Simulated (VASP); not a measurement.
In2Ni3Se2:

```
CELL_PARAMETERS angstrom
2.71008 1.56467 4.71746
-2.71008 1.56467 4.71746
0.00000 -3.12933 4.71746
ATOMIC_POSITIONS crystal
In 0.50000 0.50000 0.50000
In 0.00000 0.00000 0.00000
Se 0.71721 0.71721 0.71721
Se 0.28279 0.28279 0.28279
Ni 0.50000 0.00000 0.00000
Ni 0.00000 0.50000 0.00000
Ni 0.00000 0.00000 0.50000
```

The cell comes from a database or a generator and needn't be the stable form of this composition.

* Program: VASP 6.6.1
* Task: relaxation of cell and atoms
* Functional: PBE
* Potentials or basis: VASP PAW PBE potentials, release 54 (In, Se, Ni)
* Cutoff: 580 eV
* k mesh: 5 × 5 × 5
* Occupations: fermi-dirac, width 0.05 eV
* Spin: collinear spin, ferromagnetic start
* Starting moments: [0.0, 0.0, 0.0, 0.0, 1.0, 1.0, 1.0] μB

At the start: pressure 3.0 GPa; volume 17.15 Å³/atom.

Q: How do energy, volume and symmetry change on relaxing?

A: Over 26 steps the energy falls by 4.8 meV/atom and the volume is 17.66 Å³/atom (+3.0 %); space group R-3m (No. 166, to 0.05 Å); moment 0.00 μB per cell.

The path:
| step | energy change (eV) | largest force (eV/Å) | pressure (GPa) | volume (Å³) |
| --- | --- | --- | --- | --- |
| 1 | 0.0000 | 0.3519 | 3.01 | 120.02 |
| 2 | -0.0114 | 0.4543 | -2.00 | 125.70 |
| 3 | -0.0319 | 0.1128 | 0.12 | 123.10 |
| 4 | -0.0319 | 0.1213 | 0.04 | 123.17 |
| 5 | -0.0329 | 0.0751 | 0.00 | 123.40 |
| 6 | -0.0335 | 0.0138 | -0.06 | 123.72 |
| 7 | -0.0335 | 0.0057 | -0.12 | 123.76 |
| 8 | -0.0335 | 0.0088 | -0.07 | 123.75 |
| 9 | -0.0336 | 0.0090 | 0.07 | 123.59 |
| 10 | -0.0336 | 0.0055 | 0.05 | 123.62 |
| 11 | -0.0336 | 0.0032 | 0.03 | 123.63 |
| 12 | -0.0336 | 0.0043 | -0.01 | 123.63 |
| 13 | -0.0336 | 0.0053 | -0.01 | 123.62 |
| 14 | -0.0336 | 0.0003 | 0.09 | 123.60 |
| 15 | -0.0336 | 0.0029 | 0.06 | 123.60 |
| 16 | -0.0336 | 0.0082 | 0.01 | 123.62 |
| 17 | -0.0336 | 0.0086 | 0.03 | 123.63 |
| 18 | -0.0336 | 0.0098 | 0.04 | 123.63 |
| 19 | -0.0336 | 0.0123 | 0.07 | 123.65 |
| 20 | -0.0336 | 0.0172 | -0.04 | 123.67 |
| 21 | -0.0336 | 0.0141 | -0.04 | 123.66 |
| 22 | -0.0336 | 0.0133 | -0.06 | 123.65 |
| 23 | -0.0336 | 0.0127 | -0.04 | 123.65 |
| 24 | -0.0336 | 0.0069 | 0.00 | 123.62 |
| 25 | -0.0336 | 0.0054 | -0.04 | 123.62 |
| 26 | -0.0336 | 0.0012 | 0.03 | 123.60 |

Final structure:
```yaml
crystal:
  lattice:
    - [2.73057, 1.57649, 4.78536]
    - [-2.73057, 1.57649, 4.78536]
    - [0.00000, -3.15299, 4.78536]
  atoms:
    - { symbol: In, position: [0.50000, 0.50000, 0.50000] }
    - { symbol: In, position: [0.00000, 0.00000, 0.00000] }
    - { symbol: Se, position: [0.71737, 0.71737, 0.71737] }
    - { symbol: Se, position: [0.28263, 0.28263, 0.28263] }
    - { symbol: Ni, position: [0.50000, 0.00000, 0.00000] }
    - { symbol: Ni, position: [0.00000, 0.50000, 0.00000] }
    - { symbol: Ni, position: [0.00000, 0.00000, 0.50000] }
```

Run time: the PBE cell relaxation behind this (7 atoms in its input) took 21 min (wall time) on one MPI rank of Intel Xeon 6975P-C (Granite Rapids). Command: `mpirun -np 1 vasp_std > vasp.out`. The host was shared, so the time is rough.
